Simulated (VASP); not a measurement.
LiB, 4 atoms in the cell. The structure is hexagonal, space group P6_3/mmc (No. 194). The conventional cell has a = 3.959 Å, b = 3.959 Å, c = 3.149 Å, α = 90.00°, β = 90.00°, γ = 120.00°. Within 3.0 Å of Li (site symmetry -6m2) lie 9 B at 2.29 to 2.78 Å and 6 Li at 2.78 Å. Within 2.1 Å of B (site symmetry -6m2) lie 2 B at 1.57 Å.  This cell differs from its parent crystal: strained.

```yaml
Program: VASP 6.6.1
Task: single point
Functional: PBEsol
Potentials_or_basis: VASP PAW PBE potentials, release 64 (Li_sv, B)
Cutoff: 520 eV
k_mesh: 12 × 12 × 14
Occupations: gaussian, width 0.1 eV
Spin: no spin polarisation
Dipole_correction: no
Further_INCAR_settings: ALGO = Fast; EDIFF = 1e-07; NBANDS = 14
```

Potentials or basis: VASP PAW PBE potentials, release 64 (Li_sv, B).

The run is started by

```sh
$ cat potpaw_PBE.64/Li_sv/POTCAR potpaw_PBE.64/B/POTCAR > POTCAR
$ mpirun -np 1 vasp_std > vasp.out
```

Hardware: 1 thread of Intel(R) Xeon(R) 6975P-C (Granite Rapids) (shared host).

Task: Estimate the wall time of this run.

Result: Run time: 58 s on 1 thread of Intel(R) Xeon(R) 6975P-C (Granite Rapids), on a shared host, peak memory 0.2 GiB. Counts: scf iterations 21, k points 152.
